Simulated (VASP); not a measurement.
# Ho4Pt (P-43m) in VASP: a series of runs

Ho4Pt is run at these levels: PBE; tasks: single point, relaxation of cell and atoms.

All numbers are computed with VASP 6.6.1; they aren't measurements. Logs are shortened: lines on timing, memory, paths and dates and some standing lists are left out, and cuts for length are marked.

**1. The cell of the first run**

The structure is cubic, space group P-43m (No. 215). The conventional cell has a = 5.206 Å, b = 5.206 Å, c = 5.206 Å, α = 90.00°, β = 90.00°, γ = 90.00°. Within 2.9 Å of Ho (site symmetry 3m) lie 1 Pt at 2.20 Å. Pt (site symmetry -43m) has 4 Ho at 2.20 Å within 2.9 Å.

The cell was built from a structure type or drawn by symmetry, and may not be a known phase.

**2. Single point, PBE**

INCAR

```
  ALGO = Normal
  EDIFF = 1E-6
  ENCUT = 500
  GGA = PE
  GGA_COMPAT = F
  ISIF = 2
  ISMEAR = 0
  LASPH = T
  LCHARG = F
  LMAXMIX = 6
  LREAL = F
  LWAVE = F
  NBANDS = 31
  NELM = 200
  PREC = Accurate
  SIGMA = 0.1
```

KPOINTS

```
k-points
0
Gamma
  4 4 4
```

POSCAR

```
Ho4Pt
1.0
    5.2058862600      0.0000000000      0.0000000000
    0.0000000000      5.2058862600      0.0000000000
    0.0000000000      0.0000000000      5.2058862600
Ho Pt
4 1
Direct
    0.2437810800      0.7562189200      0.7562189200
    0.7562189200      0.2437810800      0.7562189200
    0.7562189200      0.7562189200      0.2437810800
    0.2437810800      0.2437810800      0.2437810800
    0.0000000000      0.0000000000      0.0000000000
```

Potentials or basis: VASP PAW PBE potentials, release 64 (Ho_3, Pt), 4f in core.

Run with:

```sh
> cat potpaw_PBE.64/Ho_3/POTCAR potpaw_PBE.64/Pt/POTCAR > POTCAR
> mpirun -np 1 vasp_std > vasp.out
```

OUTCAR:

```text
EDIFF = 1E-6
   ENCUT = 500
   GGA = PE
   ISIF = 2
   ISMEAR = 0
   LASPH = T
   LREAL = F
   NELM = 200
   PREC = Accurate

 ion  position               nearest neighbor table
   1  0.244  0.756  0.756-   5 2.20   3 3.59   4 3.59   2 3.59   2 3.68   3 3.68   3 3.68   4 3.68
                             2 3.68   4 3.68   3 3.77   2 3.77   4 3.77
   2  0.756  0.244  0.756-   5 2.20   3 3.59   4 3.59   1 3.59   1 3.68   3 3.68   3 3.68   4 3.68
                             1 3.68   4 3.68   3 3.77   1 3.77   4 3.77
   3  0.756  0.756  0.244-   5 2.20   2 3.59   4 3.59   1 3.59   1 3.68   2 3.68   2 3.68   4 3.68
                             1 3.68   4 3.68   2 3.77   1 3.77   4 3.77
   4  0.244  0.244  0.244-   5 2.20   2 3.59   3 3.59   1 3.59   1 3.68   2 3.68   2 3.68   3 3.68
                             1 3.68   3 3.68   1 3.77   3 3.77   2 3.77
   5  0.000  0.000  0.000-   1 2.20   2 2.20   3 2.20   4 2.20

  LATTYP: Found a simple cubic cell.
 ALAT       =     5.2058862600

  Lattice vectors:

 A1 = (   5.2058862600,   0.0000000000,   0.0000000000)
 A2 = (   0.0000000000,   5.2058862600,   0.0000000000)
 A3 = (   0.0000000000,   0.0000000000,   5.2058862600)

Analysis of symmetry for initial positions (statically):
=====================================================================
 Subroutine PRICEL returns:
 Original cell was already a primitive cell.

 Routine SETGRP: Setting up the symmetry group for a
 simple cubic supercell.

 Subroutine GETGRP returns: Found 24 space group operations
 (whereof 24 operations were pure point group operations)
 out of a pool of 48 trial point group operations.

The static configuration has the point symmetry T_d .

Analysis of symmetry for dynamics (positions and initial velocities):
=====================================================================
 Subroutine PRICEL returns:
 Original cell was already a primitive cell.

 Routine SETGRP: Setting up the symmetry group for a
 simple cubic supercell.

 Subroutine GETGRP returns: Found 24 space group operations
 (whereof 24 operations were pure point group operations)
 out of a pool of 48 trial point group operations.

The dynamic configuration has the point symmetry T_d .

 Subroutine INISYM returns: Found 24 space group operations
 (whereof 24 operations are pure point group operations),
 and found     1 'primitive' translations

----------------------------------------------------------------------------------------

                                     Primitive cell

  volume of cell :     141.0860

  direct lattice vectors                    reciprocal lattice vectors
     5.205886260  0.000000000  0.000000000     0.192090251  0.000000000  0.000000000
     0.000000000  5.205886260  0.000000000     0.000000000  0.192090251  0.000000000
     0.000000000  0.000000000  5.205886260     0.000000000  0.000000000  0.192090251

  length of vectors
     5.205886260  5.205886260  5.205886260     0.192090251  0.192090251  0.192090251

  position of ions in fractional coordinates (direct lattice)
     0.243781080  0.756218920  0.756218920
     0.756218920  0.243781080  0.756218920
     0.756218920  0.756218920  0.243781080
     0.243781080  0.243781080  0.243781080
     0.000000000  0.000000000  0.000000000

  ion indices of the primitive-cell ions
   primitive index   ion index
                 1           1
                 2           2
                 3           3
                 4           4
                 5           5

----------------------------------------------------------------------------------------

 KPOINTS: k-points

Automatic generation of k-mesh.
 Grid dimensions read from file:
 generate k-points for:    4    4    4

 Generating k-lattice:

  Cartesian coordinates                     Fractional coordinates (reciprocal lattice)
     0.048022563  0.000000000  0.000000000     0.250000000  0.000000000  0.000000000
     0.000000000  0.048022563  0.000000000     0.000000000  0.250000000  0.000000000
     0.000000000  0.000000000  0.048022563     0.000000000  0.000000000  0.250000000

  Length of vectors
     0.048022563  0.048022563  0.048022563

  Shift w.r.t. Gamma in fractional coordinates (k-lattice)
     0.000000000  0.000000000  0.000000000

 Subroutine IBZKPT returns following result:
 ===========================================

 Found     10 irreducible k-points:

 Following reciprocal coordinates:
            Coordinates               Weight
  0.000000  0.000000  0.000000      1.000000
  0.250000  0.000000  0.000000      6.000000
  0.500000  0.000000  0.000000      3.000000
  0.250000  0.250000  0.000000     12.000000
  0.500000  0.250000  0.000000     12.000000
  0.500000  0.500000  0.000000      3.000000
  0.250000  0.250000  0.250000      8.000000
  0.500000  0.250000  0.250000     12.000000
  0.500000  0.500000  0.250000      6.000000
  0.500000  0.500000  0.500000      1.000000
   k-points           NKPTS =     10   k-points in BZ     NKDIM =     10   number of bands    NBANDS=     31
   number of dos      NEDOS =    301   number of ions     NIONS =      5
   total plane-waves  NPLWV =  64000
   dimension x,y,z NGX =    40 NGY =   40 NGZ =   40
   dimension x,y,z NGXF=    80 NGYF=   80 NGZF=   80
   ions per type =               4   1
   NGX,Y,Z   is equivalent  to a cutoff of  12.77, 12.77, 12.77 a.u.
   NGXF,Y,Z  is equivalent  to a cutoff of  25.55, 25.55, 25.55 a.u.
 SYSTEM =  unknown system
   PREC   = accura    normal or accurate (medium, high low for compatibility)
   ISTART =      0    job   : 0-new  1-cont  2-samecut
   ICHARG =      2    charge: 1-file 2-atom 10-const
   ISPIN  =      1    spin polarized calculation?
   LNONCOLLINEAR =      F non collinear calculations
   LSORBIT =      F    spin-orbit coupling
   LASPH  =      T    aspherical Exc in radial PAW
   ENCUT  =  500.0 eV  36.75 Ry    6.06 a.u.   9.49  9.49  9.49*2*pi/ulx,y,z
   NELM   =    200;   NELMIN=  2; NELMDL= -5     # of ELM steps
   EDIFF  = 0.1E-05   stopping-criterion for ELM
   LREAL  =      F    real-space projection
   EDIFFG = 0.1E-04   stopping-criterion for IOM
   NSW    =      0    number of steps for IOM
   IBRION =     -1    ionic relax: 0-MD 1-quasi-New 2-CG
   NFREE  =      0    steps in history (QN), initial steepest desc. (CG)
   ISIF   =      2    stress and relaxation
   ISYM   =      2    0-nonsym 1-usesym 2-fastsym
   POTIM  = 0.5000    time-step for ionic-motion
   TEBEG  =    0.0;   TEEND  =   0.0 temperature during run
   PSTRESS=    0.0 pullay stress
   NELECT =      46.0000    total number of electrons
   NUPDOWN=      -1.0000    fix difference up-down
   EMIN   =  10.00;   EMAX   =-10.00  energy-range for DOS
   EFERMI =   0.00;   METHOD = LEGACY
   ISMEAR =     0;   SIGMA  =   0.10  broadening in eV -4-tet -1-fermi 0-gaus
   EFERMI_NEDOS =   21; number of points for ismear=-14 and -15
   IALGO  =     38    algorithm
   IMIX   =      4    mixing-type and parameters
     AMIX     =   0.40;   BMIX     =  1.00
     AMIX_MAG =   1.60;   BMIX_MAG =  1.00
  volume/ion in A,a.u.               =      28.22       190.42
  Fermi-wavevector in a.u.,A,eV,Ry     =   1.126763  2.129274 17.273902  1.269596
  Thomas-Fermi vector in A             =   2.263447
   LORBIT       =      0    0 simple, 1 ext, 2 COOP (PROOUT), +10 PAW based schemes
   GGA     = PE    functional components
   LHFCALC =     F    Hartree Fock is set to
   AEXX    =    0.0000 exact exchange contribution
   IVDW    =     0    specifies the selected vdW correction
   LEPSILON=     F    determine dielectric tensor
   LRPA    =     F    only Hartree local field effects (RPA)
 non-spin polarized calculation
 Gauss-broadening in eV      SIGMA  =   0.10
  energy-cutoff  :      500.00
  volume of cell :      141.09
 maximum number of plane-waves:      3695
 NGX is ok and might be reduce to    40
   NGX = 19   NGY = 19   NGZ = 19

 number of electron      45.9999996 magnetization

 Free energy of the ion-electron system (eV)
  ---------------------------------------------------
  ext. energy  EPLUGINS =         0.00000000
  ---------------------------------------------------
  free energy    TOTEN  =       -16.96594230 eV

  energy without entropy =      -16.90075670  energy(sigma->0) =      -16.93334950

 E-fermi :   4.0472     XC(G=0): -10.0036

 val. band max:        4.0281104663   @ k =   0.5000   0.2500   0.2500
 cond. band min:       4.0748805357   @ k =   0.5000   0.5000   0.2500
 fundamental gap:      0.0467700694
 Fermi energy:         4.0472045956

 k-point     1 :       0.0000    0.0000    0.0000
  band No.  band energies     occupation
      1     -20.8561      2.00000
      2     -20.4813      2.00000
      3     -20.4813      2.00000
      4     -20.4813      2.00000
      5     -20.2454      2.00000
      6     -20.2454      2.00000
[... 23 lines left out ...]
     30       5.9163      0.00000
     31       8.6866      0.00000

 k-point     2 :       0.2500    0.0000    0.0000
  band No.  band energies     occupation
      1     -20.8179      2.00000
      2     -20.5256      2.00000
      3     -20.4823      2.00000
      4     -20.4823      2.00000
      5     -20.2080      2.00000
      6     -20.1922      2.00000
[... 23 lines left out ...]
     30       5.8907      0.00000
     31       7.4507      0.00000

 k-point     3 :       0.5000    0.0000    0.0000
  band No.  band energies     occupation
      1     -20.7626      2.00000
      2     -20.5862      2.00000
      3     -20.4832      2.00000
      4     -20.4832      2.00000
      5     -20.1453      2.00000
      6     -20.0746      2.00000
[... 23 lines left out ...]
     30       6.7551      0.00000
     31       6.7763      0.00000

 k-point     4 :       0.2500    0.2500    0.0000
  band No.  band energies     occupation
      1     -20.7958      2.00000
      2     -20.5545      2.00000
      3     -20.4829      2.00000
      4     -20.4816      2.00000
      5     -20.1694      2.00000
      6     -20.1684      2.00000
[... 23 lines left out ...]
     30       6.2261      0.00000
     31       7.2190      0.00000

 k-point     5 :       0.5000    0.2500    0.0000
  band No.  band energies     occupation
      1     -20.7676      2.00000
      2     -20.5883      2.00000
      3     -20.4828      2.00000
      4     -20.4824      2.00000
      5     -20.1283      2.00000
      6     -20.0873      2.00000
[... 23 lines left out ...]
     30       6.5311      0.00000
     31       6.6064      0.00000

 k-point     6 :       0.5000    0.5000    0.0000
  band No.  band energies     occupation
      1     -20.7728      2.00000
      2     -20.5903      2.00000
      3     -20.4818      2.00000
      4     -20.4818      2.00000
      5     -20.1137      2.00000
      6     -20.1137      2.00000
[... 23 lines left out ...]
     30       6.1939      0.00000
     31       6.4480      0.00000

 k-point     7 :       0.2500    0.2500    0.2500
  band No.  band energies     occupation
      1     -20.8013      2.00000
      2     -20.5541      2.00000
      3     -20.4821      2.00000
      4     -20.4821      2.00000
      5     -20.1638      2.00000
      6     -20.1638      2.00000
[... 23 lines left out ...]
     30       6.0083      0.00000
     31       6.7927      0.00000

 k-point     8 :       0.5000    0.2500    0.2500
  band No.  band energies     occupation
      1     -20.8069      2.00000
      2     -20.5526      2.00000
      3     -20.4826      2.00000
      4     -20.4825      2.00000
      5     -20.1596      2.00000
      6     -20.1309      2.00000
[... 23 lines left out ...]
     30       5.8520      0.00000
     31       6.2661      0.00000

 k-point     9 :       0.5000    0.5000    0.2500
  band No.  band energies     occupation
      1     -20.8371      2.00000
      2     -20.5265      2.00000
      3     -20.4825      2.00000
      4     -20.4825      2.00000
      5     -20.1587      2.00000
      6     -20.1587      2.00000
[... 23 lines left out ...]
     30       5.8116      0.00000
     31       5.8455      0.00000

 k-point    10 :       0.5000    0.5000    0.5000
  band No.  band energies     occupation
      1     -20.8816      2.00000
      2     -20.4833      2.00000
      3     -20.4833      2.00000
      4     -20.4833      2.00000
      5     -20.1918      2.00000
      6     -20.1918      2.00000
[... 23 lines left out ...]
     30       5.5770      0.00000
     31       5.5770      0.00000

------------------------ aborting loop because EDIFF is reached ----------------------------------------

  FORCE on cell =-STRESS in cart. coord.  units (eV):
  Direction    XX          YY          ZZ          XY          YZ          ZX
  --------------------------------------------------------------------------------------
  -------------------------------------------------------------------------------------
  Total       31.5460480     31.5460480     31.5460480      0.0000000     -0.0000000      0.0000000
  in kB      358.2378880    358.2378880    358.2378880      0.0000000     -0.0000000      0.0000000
  external PRESSURE =     358.2378880 kB  Pullay stress =       0.0000000 kB

 VOLUME and BASIS-vectors are now :
 -----------------------------------------------------------------------------
  energy-cutoff  :      500.00
  volume of cell :      141.09
      direct lattice vectors                 reciprocal lattice vectors
     5.205886260  0.000000000  0.000000000     0.192090251  0.000000000  0.000000000
     0.000000000  5.205886260  0.000000000     0.000000000  0.192090251  0.000000000
     0.000000000  0.000000000  5.205886260     0.000000000  0.000000000  0.192090251

 POSITION                                       TOTAL-FORCE (eV/Angst)
 -----------------------------------------------------------------------------------
      1.26910      3.93679      3.93679         6.352545     -6.352545     -6.352545
      3.93679      1.26910      3.93679        -6.352545      6.352545     -6.352545
      3.93679      3.93679      1.26910        -6.352545     -6.352545      6.352545
      1.26910      1.26910      1.26910         6.352545      6.352545      6.352545
      0.00000      0.00000      0.00000         0.000000     -0.000000     -0.000000
 -----------------------------------------------------------------------------------
    total drift:                                0.000000      0.000000      0.000000

  FREE ENERGIE OF THE ION-ELECTRON SYSTEM (eV)
  ---------------------------------------------------
  free  energy   TOTEN  =       -16.9659422970 eV

  energy  without entropy=      -16.9007567043  energy(sigma->0) =      -16.93334950
```

Wall time 29 s (1 thread of Intel Xeon 6975P-C (Granite Rapids), shared host); peak memory 0.25 GiB.

Results:

```
Free energy            : -16.9659 eV
Pressure               : 35.8 GPa
Largest force          : 11.003 eV/Å
Band gap on the k mesh : zero (bands 23 and 24 overlap by 0.57 eV)
```

Forces in eV/Å, atoms in the order of the input:
```
Ho   6.353 -6.353 -6.353
Ho  -6.353  6.353 -6.353
Ho  -6.353 -6.353  6.353
Ho   6.353  6.353  6.353
Pt   0.000  0.000  0.000
```

Caveat: the cell stands under pressure; spin-orbit coupling is left out, which moves the levels of the heavy elements; the 4f electrons are frozen in the core, so they carry no moment and show no levels; forces of over 1 eV/Å act on the atoms, so gaps and moduli don't describe the material at rest. Spin polarisation is off, so any magnetic state and its effect on volume and gap are missing.

**3. Single point, PBE**

This run uses another cell than the first one, of 32.86 Å³/atom.

INCAR

```
SYSTEM = Ho4Pt
PREC     = Accurate       ! precision mode
ENCUT    = 500            ! plane-wave cutoff, eV
EDIFF    = 1E-6           ! SCF threshold, eV
ISMEAR   = 0              ! smearing method
SIGMA    = 0.1            ! smearing width, eV
LREAL    = .FALSE.        ! projectors in reciprocal space
LASPH    = .TRUE.         ! aspherical terms in the spheres
NELM     = 200            ! most SCF steps
ALGO     = Normal         ! electronic algorithm
ISIF     = 2              ! what is computed and relaxed
LWAVE    = .FALSE.        ! write WAVECAR
LCHARG   = .FALSE.        ! write CHGCAR
GGA      = PE             ! functional
NBANDS   = 31             ! bands
GGA_COMPAT= .FALSE.      
LMAXMIX  = 6              ! l up to which the mixer works
```

KPOINTS

```
Automatic mesh
0
G
  4 4 4
  0 0 0
```

POSCAR

```
Ho4Pt
1.0
    5.4770432187      0.0000000000      0.0000000000
    0.0000000000      5.4770432187      0.0000000000
    0.0000000000      0.0000000000      5.4770432187
Ho Pt
4 1
Direct
    0.2772320083      0.7227679917      0.7227679917
    0.7227679917      0.2772320083      0.7227679917
    0.7227679917      0.7227679917      0.2772320083
    0.2772320083      0.2772320083      0.2772320083
    0.0000000000      0.0000000000      0.0000000000
```

Potentials or basis: VASP PAW PBE potentials, release 64 (Ho_3, Pt), 4f in core.

Run with:

```sh
> cat potpaw_PBE.64/Ho_3/POTCAR potpaw_PBE.64/Pt/POTCAR > POTCAR
> mpirun -np 1 vasp_std > vasp.out
```

Wall time 29 s (1 thread of Intel Xeon 6975P-C (Granite Rapids), shared host); peak memory 0.24 GiB.

It converged, with:

```
Free energy            : -24.2630 eV
Pressure               : 0.2 GPa
Largest force          : 0.033 eV/Å
Band gap on the k mesh : zero (bands 23 and 24 overlap by 0.21 eV)
```

Forces on the atoms (eV/Å):
```
Ho   0.019 -0.019 -0.019
Ho  -0.019  0.019 -0.019
Ho  -0.019 -0.019  0.019
Ho   0.019  0.019  0.019
Pt   0.000  0.000  0.000
```

Levels at points of the mesh, in eV from the Fermi level:
```tsv
k point	band 21	band 22	band 23	band 24	band 25	band 26
(0.00, 0.00, 0.00)	-1.35	-1.35	-0.01	-0.01	0.41	1.82
(0.50, 0.00, 0.00)	-0.25	-0.25	0.02	0.18	0.51	0.65
(0.50, 0.50, 0.00)	-1.42	-0.36	0.14	0.14	0.65	0.98
(0.50, 0.50, 0.50)	-1.92	-0.55	0.10	0.10	0.10	1.33
```

Caveat: spin-orbit coupling is left out, which moves the levels of the heavy elements; the 4f electrons are frozen in the core, so they carry no moment and show no levels. Spin polarisation is off, so any magnetic state and its effect on volume and gap are missing.

[end of part 1 of 2]
